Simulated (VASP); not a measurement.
# SbPd (P6_3/mmc) in VASP: a series of runs

The runs below take SbPd through single point, relaxation of volume and atoms at fixed shape, with PBEsol.

All numbers are computed with VASP 6.6.1; they aren't measurements. Logs are shortened: lines on timing, memory, paths and dates and some standing lists are left out, and cuts for length are marked.

## Step 1: The cell of the first run

The structure is hexagonal, space group P6_3/mmc (No. 194). The conventional cell has a = 4.079 Å, b = 4.079 Å, c = 5.597 Å, α = 90.00°, β = 90.00°, γ = 120.00°. Within 3.7 Å of Sb (site symmetry -6m2) lie 6 Pd at 2.74 Å and 6 Sb at 3.66 Å. Pd (site symmetry -3m) has 6 Sb at 2.74 Å and 2 Pd at 2.80 Å within 3.6 Å.

## Step 2: Single point, PBEsol

File INCAR:

```
ALGO = Normal ; EDIFF = 1E-6
ENCUT = 520 ; GGA = PS
ISIF = 2 ; ISMEAR = -1
LASPH = True ; LCHARG = False
LREAL = False ; LWAVE = False
NBANDS = 23 ; NELM = 80
PREC = Accurate ; SIGMA = 0.1
```

File KPOINTS:

```
k-points
0
Gamma
  7 7 5
```

File POSCAR:

```
SbPd
1.0
    4.0794589148      0.0000000000      0.0000000000
   -2.0397294574      3.5329150540      0.0000000000
    0.0000000000      0.0000000000      5.5967057116
Sb Pd
2 2
Direct
    0.3333333333      0.6666666667      0.2500000000
    0.6666666667      0.3333333333      0.7500000000
    0.0000000000      0.0000000000      0.0000000000
    0.0000000000      0.0000000000      0.5000000000
```

Potentials or basis: VASP PAW PBE potentials, release 64 (Sb, Pd).

The run is started by

```console
$ cat potpaw_PBE.64/Sb/POTCAR potpaw_PBE.64/Pd/POTCAR > POTCAR
$ mpirun -np 1 vasp_std > vasp.out
```

OUTCAR:

```text
EDIFF = 1E-6
   ENCUT = 520
   GGA = PS
   ISIF = 2
   ISMEAR = -1
   LASPH = True
   LREAL = False
   NELM = 80
   PREC = Accurate

 ion  position               nearest neighbor table
   1  0.333  0.667  0.250-   3 2.74   4 2.74   3 2.74   4 2.74   3 2.74   4 2.74   2 3.66   2 3.66
                             2 3.66   2 3.66   2 3.66   2 3.66
   2  0.667  0.333  0.750-   3 2.74   4 2.74   3 2.74   4 2.74   3 2.74   4 2.74   1 3.66   1 3.66
                             1 3.66   1 3.66   1 3.66   1 3.66
   3  0.000  0.000  0.000-   1 2.74   2 2.74   2 2.74   1 2.74   2 2.74   1 2.74   4 2.80   4 2.80

   4  0.000  0.000  0.500-   1 2.74   2 2.74   2 2.74   1 2.74   2 2.74   1 2.74   3 2.80   3 2.80

  LATTYP: Found a hexagonal cell.
 ALAT       =     4.0794589148
 C/A-ratio  =     1.3719235390

  Lattice vectors:

 A1 = (   4.0794589148,   0.0000000000,   0.0000000000)
 A2 = (  -2.0397294574,   3.5329150540,   0.0000000000)
 A3 = (   0.0000000000,   0.0000000000,   5.5967057116)

Analysis of symmetry for initial positions (statically):
=====================================================================
 Subroutine PRICEL returns:
 Original cell was already a primitive cell.

 Routine SETGRP: Setting up the symmetry group for a
 hexagonal supercell.

 Subroutine GETGRP returns: Found 24 space group operations
 (whereof 12 operations were pure point group operations)
 out of a pool of 24 trial point group operations.

The static configuration has the point symmetry D_3d.
 The point group associated with its full space group is D_6h.

Analysis of symmetry for dynamics (positions and initial velocities):
=====================================================================
 Subroutine PRICEL returns:
 Original cell was already a primitive cell.

 Routine SETGRP: Setting up the symmetry group for a
 hexagonal supercell.

 Subroutine GETGRP returns: Found 24 space group operations
 (whereof 12 operations were pure point group operations)
 out of a pool of 24 trial point group operations.

The dynamic configuration has the point symmetry D_3d.
 The point group associated with its full space group is D_6h.

 Subroutine INISYM returns: Found 24 space group operations
 (whereof 12 operations are pure point group operations),
 and found     1 'primitive' translations

----------------------------------------------------------------------------------------

                                     Primitive cell

  volume of cell :      80.6619

  direct lattice vectors                    reciprocal lattice vectors
     4.079458915  0.000000000  0.000000000     0.245130548  0.141526188  0.000000000
    -2.039729457  3.532915054  0.000000000     0.000000000  0.283052376  0.000000000
     0.000000000  0.000000000  5.596705712     0.000000000  0.000000000  0.178676538

  length of vectors
     4.079458915  4.079458915  5.596705712     0.283052376  0.283052376  0.178676538

  position of ions in fractional coordinates (direct lattice)
     0.333333333  0.666666667  0.250000000
     0.666666667  0.333333333  0.750000000
     0.000000000  0.000000000  0.000000000
     0.000000000  0.000000000  0.500000000

  ion indices of the primitive-cell ions
   primitive index   ion index
                 1           1
                 2           2
                 3           3
                 4           4

----------------------------------------------------------------------------------------

 KPOINTS: k-points

Automatic generation of k-mesh.
 Grid dimensions read from file:
 generate k-points for:    7    7    5

 Generating k-lattice:

  Cartesian coordinates                     Fractional coordinates (reciprocal lattice)
     0.035018650  0.020218027  0.000000000     0.142857143  0.000000000  0.000000000
     0.000000000  0.040436054  0.000000000     0.000000000  0.142857143  0.000000000
     0.000000000  0.000000000  0.035735308     0.000000000  0.000000000  0.200000000

  Length of vectors
     0.040436054  0.040436054  0.035735308

  Shift w.r.t. Gamma in fractional coordinates (k-lattice)
     0.000000000  0.000000000  0.000000000

 Subroutine IBZKPT returns following result:
 ===========================================

 Found     24 irreducible k-points:

 Following reciprocal coordinates:
            Coordinates               Weight
  0.000000  0.000000  0.000000      1.000000
  0.142857  0.000000  0.000000      6.000000
  0.285714 -0.000000  0.000000      6.000000
  0.428571  0.000000  0.000000      6.000000
  0.142857  0.142857  0.000000      6.000000
  0.285714  0.142857  0.000000     12.000000
[... 16 lines left out ...]
  0.428571  0.142857  0.400000     12.000000
  0.285714  0.285714  0.400000     12.000000
   k-points           NKPTS =     24   k-points in BZ     NKDIM =     24   number of bands    NBANDS=     23
   number of dos      NEDOS =    301   number of ions     NIONS =      4
   total plane-waves  NPLWV =  37800
   dimension x,y,z NGX =    30 NGY =   30 NGZ =   42
   dimension x,y,z NGXF=    60 NGYF=   60 NGZF=   84
   ions per type =               2   2
   NGX,Y,Z   is equivalent  to a cutoff of  12.23, 12.23, 12.48 a.u.
   NGXF,Y,Z  is equivalent  to a cutoff of  24.45, 24.45, 24.95 a.u.
 SYSTEM =  unknown system
   PREC   = accura    normal or accurate (medium, high low for compatibility)
   ISTART =      0    job   : 0-new  1-cont  2-samecut
   ICHARG =      2    charge: 1-file 2-atom 10-const
   ISPIN  =      1    spin polarized calculation?
   LNONCOLLINEAR =      F non collinear calculations
   LSORBIT =      F    spin-orbit coupling
   LASPH  =      T    aspherical Exc in radial PAW
   ENCUT  =  520.0 eV  38.22 Ry    6.18 a.u.   7.59  7.59 10.41*2*pi/ulx,y,z
   NELM   =     80;   NELMIN=  2; NELMDL= -5     # of ELM steps
   EDIFF  = 0.1E-05   stopping-criterion for ELM
   LREAL  =      F    real-space projection
   EDIFFG = 0.1E-04   stopping-criterion for IOM
   NSW    =      0    number of steps for IOM
   IBRION =     -1    ionic relax: 0-MD 1-quasi-New 2-CG
   NFREE  =      0    steps in history (QN), initial steepest desc. (CG)
   ISIF   =      2    stress and relaxation
   ISYM   =      2    0-nonsym 1-usesym 2-fastsym
   POTIM  = 0.5000    time-step for ionic-motion
   TEBEG  =    0.0;   TEEND  =   0.0 temperature during run
   PSTRESS=    0.0 pullay stress
   NELECT =      30.0000    total number of electrons
   NUPDOWN=      -1.0000    fix difference up-down
   EMIN   =  10.00;   EMAX   =-10.00  energy-range for DOS
   EFERMI =   0.00;   METHOD = LEGACY
   ISMEAR =    -1;   SIGMA  =   0.10  broadening in eV -4-tet -1-fermi 0-gaus
   EFERMI_NEDOS =   21; number of points for ismear=-14 and -15
   IALGO  =     38    algorithm
   IMIX   =      4    mixing-type and parameters
     AMIX     =   0.40;   BMIX     =  1.00
     AMIX_MAG =   1.60;   BMIX_MAG =  1.00
  volume/ion in A,a.u.               =      20.17       136.08
  Fermi-wavevector in a.u.,A,eV,Ry     =   1.177315  2.224802 18.858621  1.386070
  Thomas-Fermi vector in A             =   2.313663
   LORBIT       =      0    0 simple, 1 ext, 2 COOP (PROOUT), +10 PAW based schemes
   GGA     = PS    functional components
   LHFCALC =     F    Hartree Fock is set to
   AEXX    =    0.0000 exact exchange contribution
   IVDW    =     0    specifies the selected vdW correction
   LEPSILON=     F    determine dielectric tensor
   LRPA    =     F    only Hartree local field effects (RPA)
 non-spin polarized calculation
  energy-cutoff  :      520.00
  volume of cell :       80.66
 maximum number of plane-waves:      2186
   NGX = 15   NGY = 15   NGZ = 21

 number of electron      30.0000000 magnetization

 Free energy of the ion-electron system (eV)
  ---------------------------------------------------
  ext. energy  EPLUGINS =         0.00000000
  ---------------------------------------------------
  free energy    TOTEN  =       -22.92168001 eV

  energy without entropy =      -22.85424254  energy(sigma->0) =      -22.88796128

 E-fermi :   9.4389     XC(G=0): -11.4737

 val. band max:        9.3639728576   @ k =   0.4286   0.0000   0.2000
 cond. band min:       9.4963573896   @ k =   0.1429   0.0000   0.0000
 fundamental gap:      0.1323845321
 Fermi energy:         9.4388940998

 k-point     1 :       0.0000    0.0000    0.0000
  band No.  band energies     occupation
      1      -2.7137      2.00000
      2       0.6511      2.00000
      3       3.2510      2.00000
      4       4.1786      2.00000
      5       4.1786      2.00000
      6       4.6447      2.00000
[... 15 lines left out ...]
     22      15.3589      0.00000
     23      18.0137      0.00000

 k-point     2 :       0.1429    0.0000    0.0000
  band No.  band energies     occupation
      1      -2.4805      2.00000
      2       0.5114      2.00000
      3       3.5291      2.00000
      4       4.2401      2.00000
      5       4.4549      2.00000
      6       4.6109      2.00000
[... 15 lines left out ...]
     22      16.3972      0.00000
     23      16.4051      0.00000

 k-point     3 :       0.2857   -0.0000    0.0000
  band No.  band energies     occupation
      1      -1.8242      2.00000
      2       0.2017      2.00000
      3       4.1939      2.00000
      4       4.2709      2.00000
      5       4.3214      2.00000
      6       4.8093      2.00000
[... 15 lines left out ...]
     22      15.7590      0.00000
     23      17.1699      0.00000
[... 495 lines left out ...]
 k-point    23 :       0.4286    0.1429    0.4000
  band No.  band energies     occupation
      1      -0.3849      2.00000
      2      -0.3503      2.00000
      3       3.5047      2.00000
      4       3.8928      2.00000
      5       4.8242      2.00000
      6       4.9955      2.00000
[... 15 lines left out ...]
     22      17.0281      0.00000
     23      17.2854      0.00000

 k-point    24 :       0.2857    0.2857    0.4000
  band No.  band energies     occupation
      1      -0.3835      2.00000
      2      -0.2635      2.00000
      3       3.8406      2.00000
      4       3.9884      2.00000
      5       4.5436      2.00000
      6       5.0306      2.00000
[... 15 lines left out ...]
     22      16.7562      0.00000
     23      17.6223      0.00000

------------------------ aborting loop because EDIFF is reached ----------------------------------------

  FORCE on cell =-STRESS in cart. coord.  units (eV):
  Direction    XX          YY          ZZ          XY          YZ          ZX
  --------------------------------------------------------------------------------------
  -------------------------------------------------------------------------------------
  Total        0.1181169      0.1181169     -0.4301830      0.0000000      0.0000000      0.0000000
  in kB        2.3461429      2.3461429     -8.5446758      0.0000000      0.0000000      0.0000000
  external PRESSURE =      -1.2841300 kB  Pullay stress =       0.0000000 kB

 VOLUME and BASIS-vectors are now :
 -----------------------------------------------------------------------------
  energy-cutoff  :      520.00
  volume of cell :       80.66
      direct lattice vectors                 reciprocal lattice vectors
     4.079458915  0.000000000  0.000000000     0.245130548  0.141526188  0.000000000
    -2.039729457  3.532915054  0.000000000     0.000000000  0.283052376  0.000000000
     0.000000000  0.000000000  5.596705712     0.000000000  0.000000000  0.178676538

 POSITION                                       TOTAL-FORCE (eV/Angst)
 -----------------------------------------------------------------------------------
     -0.00000      2.35528      1.39918        -0.000000      0.000000      0.000000
      2.03973      1.17764      4.19753         0.000000     -0.000000      0.000000
      0.00000      0.00000      0.00000        -0.000000      0.000000      0.000000
      0.00000      0.00000      2.79835        -0.000000      0.000000      0.000000
 -----------------------------------------------------------------------------------
    total drift:                               -0.000000      0.000000     -0.000000

  FREE ENERGIE OF THE ION-ELECTRON SYSTEM (eV)
  ---------------------------------------------------
  free  energy   TOTEN  =       -22.9216800058 eV

  energy  without entropy=      -22.8542425448  energy(sigma->0) =      -22.88796128
```

It took 52 s on 1 thread of AMD EPYC 7R13, shared host; peak memory 0.17 GiB.

Results:

* Free energy: -22.9217 eV
* Pressure: -0.1 GPa
* Band gap on the k mesh: zero (bands 15 and 16 overlap by 3.18 eV)

Caveat: the PAW data sets were made with another functional, which shifts forces and pressure a little; spin-orbit coupling is left out, which moves the levels of the heavy elements.

## Step 3: Relaxation of volume and atoms at fixed shape, PBEsol

This run uses another cell than the first one, of 20.10 Å³/atom.

File INCAR:

```
PREC = Accurate
ENCUT = 600
EDIFF = 1E-6
ISMEAR = -1
SIGMA = 0.1
LREAL = F
LASPH = T
NELM = 60
ALGO = Normal
ISIF = 8
LWAVE = F
LCHARG = F
GGA = PS
IBRION = 2
NSW = 80
EDIFFG = -0.03
```

File KPOINTS:

```
regular mesh
0
Gamma
  7 7 5
```

File POSCAR:

```
SbPd
1.0
    4.0753000000      0.0000000000      0.0000000000
   -2.0376500000      3.5293133300      0.0000000000
    0.0000000000      0.0000000000      5.5910000000
Sb Pd
2 2
Direct
    0.3333333329      0.6666666657      0.2500000000
    0.6666666671      0.3333333343      0.7500000000
    0.0000000000      0.0000000000      0.0000000000
    0.0000000000      0.0000000000      0.5000000000
```

Potentials or basis: VASP PAW PBE potentials, release 64 (Sb, Pd).

The run is started by

```console
$ cat potpaw_PBE.64/Sb/POTCAR potpaw_PBE.64/Pd/POTCAR > POTCAR
$ mpirun -np 1 vasp_std > vasp.out
```

OUTCAR:

```text
PREC = Accurate
   ENCUT = 600
   EDIFF = 1E-6
   ISMEAR = -1
   LREAL = F
   LASPH = T
   NELM = 60
   ISIF = 8
   GGA = PS
   IBRION = 2
   NSW = 80
   EDIFFG = -0.03

 ion  position               nearest neighbor table
   1  0.333  0.667  0.250-   3 2.74   4 2.74   3 2.74   4 2.74   3 2.74   4 2.74   2 3.65   2 3.65
                             2 3.65   2 3.65   2 3.65   2 3.65
   2  0.667  0.333  0.750-   3 2.74   4 2.74   3 2.74   4 2.74   3 2.74   4 2.74   1 3.65   1 3.65
                             1 3.65   1 3.65   1 3.65   1 3.65
   3  0.000  0.000  0.000-   1 2.74   2 2.74   2 2.74   1 2.74   1 2.74   2 2.74   4 2.80   4 2.80

   4  0.000  0.000  0.500-   1 2.74   2 2.74   2 2.74   1 2.74   1 2.74   2 2.74   3 2.80   3 2.80

  LATTYP: Found a hexagonal cell.
 ALAT       =     4.0753000000
 C/A-ratio  =     1.3719235394

  Lattice vectors:

 A1 = (   4.0753000000,   0.0000000000,   0.0000000000)
 A2 = (  -2.0376500000,   3.5293133300,   0.0000000000)
 A3 = (   0.0000000000,   0.0000000000,   5.5910000000)

Analysis of symmetry for initial positions (statically):
=====================================================================
[... 181 lines left out ...]
 cond. band min:       9.5425438100   @ k =   0.1429  -0.0000   0.0000
 fundamental gap:      0.1247898268
 Fermi energy:         9.4878377255

 k-point     1 :       0.0000    0.0000    0.0000
  band No.  band energies     occupation
      1      -2.6913      2.00000
      2       0.6907      2.00000
      3       3.2756      2.00000
      4       4.2045      2.00000
      5       4.2045      2.00000
      6       4.6702      2.00000
[... 505 lines left out ...]
      6       5.0604      2.00000
[... 11 lines left out ...]
     18      13.1451      0.00000
     19      15.7336      0.00000

------------------------ aborting loop because EDIFF is reached ----------------------------------------

  FORCE on cell =-STRESS in cart. coord.  units (eV):
  Direction    XX          YY          ZZ          XY          YZ          ZX
  --------------------------------------------------------------------------------------
  -------------------------------------------------------------------------------------
  Total        0.3003756      0.3003756     -0.2491361      0.0000000      0.0000000     -0.0000000
  in kB        5.9846119      5.9846119     -4.9637275      0.0000000      0.0000000     -0.0000000
  external PRESSURE =       2.3351655 kB  Pullay stress =       0.0000000 kB

 VOLUME and BASIS-vectors are now :
 -----------------------------------------------------------------------------
  energy-cutoff  :      600.00
  volume of cell :       80.42
      direct lattice vectors                 reciprocal lattice vectors
     4.075300000  0.000000000  0.000000000     0.245380708  0.141670618  0.000000000
    -2.037650000  3.529313330  0.000000000     0.000000000  0.283341236  0.000000000
     0.000000000  0.000000000  5.591000000     0.000000000  0.000000000  0.178858880

 POSITION                                       TOTAL-FORCE (eV/Angst)
 -----------------------------------------------------------------------------------
      0.00000      2.35288      1.39775         0.000000      0.000000      0.000000
      2.03765      1.17644      4.19325         0.000000     -0.000000      0.000000
      0.00000      0.00000      0.00000        -0.000000      0.000000      0.000000
      0.00000      0.00000      2.79550        -0.000000      0.000000      0.000000
 -----------------------------------------------------------------------------------
    total drift:                                0.000000     -0.000000      0.000000

  FREE ENERGIE OF THE ION-ELECTRON SYSTEM (eV)
  ---------------------------------------------------
  free  energy   TOTEN  =       -22.9218900598 eV

  energy  without entropy=      -22.8548204599  energy(sigma->0) =      -22.88835526

 reached required accuracy - stopping structural energy minimisation
```

OSZICAR:

```text
N       E                     dE             d eps       ncg     rms          rms(c)
DAV:   1     0.197536343274E+03    0.19754E+03   -0.13974E+04   912   0.157E+03
DAV:   2    -0.144522555705E+02   -0.21199E+03   -0.20374E+03  1034   0.298E+02
DAV:   3    -0.232504097670E+02   -0.87982E+01   -0.85341E+01  1078   0.633E+01
DAV:   4    -0.233982082106E+02   -0.14780E+00   -0.14732E+00  1019   0.852E+00
DAV:   5    -0.234011435700E+02   -0.29354E-02   -0.29349E-02  1024   0.129E+00    0.104E+01
DAV:   6    -0.230610503696E+02    0.34009E+00   -0.20274E+00   984   0.137E+01    0.496E+00
DAV:   7    -0.229576862225E+02    0.10336E+00   -0.42597E-01   956   0.667E+00    0.329E+00
DAV:   8    -0.229229663023E+02    0.34720E-01   -0.11981E-01   966   0.300E+00    0.279E-01
DAV:   9    -0.229221008202E+02    0.86548E-03   -0.38600E-03   993   0.462E-01    0.206E-01
DAV:  10    -0.229219034300E+02    0.19739E-03   -0.11153E-03   951   0.244E-01    0.334E-02
DAV:  11    -0.229218895709E+02    0.13859E-04   -0.89062E-05  1036   0.897E-02    0.175E-02
DAV:  12    -0.229218908497E+02   -0.12788E-05   -0.59350E-06   946   0.194E-02    0.947E-03
DAV:  13    -0.229218900598E+02    0.78988E-06   -0.34813E-07   522   0.439E-03
   1 F= -.22921890E+02 E0= -.22888355E+02  d E =-.229219E+02
```

It took 72 s on 1 thread of AMD EPYC 7R13, shared host; peak memory 0.22 GiB.

What came out:

```yaml
Free_energy: -22.9219 eV
Pressure_after_relaxing: 0.2 GPa
Band_gap_on_the_k_mesh: zero (bands 15 and 16 overlap by 3.19 eV)
```

Final structure:
```yaml
crystal:
  lattice:
    - [4.07530, 0.00000, 0.00000]
    - [-2.03765, 3.52931, 0.00000]
    - [0.00000, 0.00000, 5.59100]
  atoms:
    - { symbol: Sb, position: [0.33333, 0.66667, 0.25000] }
    - { symbol: Sb, position: [0.66667, 0.33333, 0.75000] }
    - { symbol: Pd, position: [0.00000, 0.00000, 0.00000] }
    - { symbol: Pd, position: [0.00000, 0.00000, 0.50000] }
```

Caveat: the PAW data sets were made with another functional, which shifts forces and pressure a little; spin-orbit coupling is left out, which moves the levels of the heavy elements.

The gap in the log of VASP goes by the Fermi energy; the results here count the filled bands.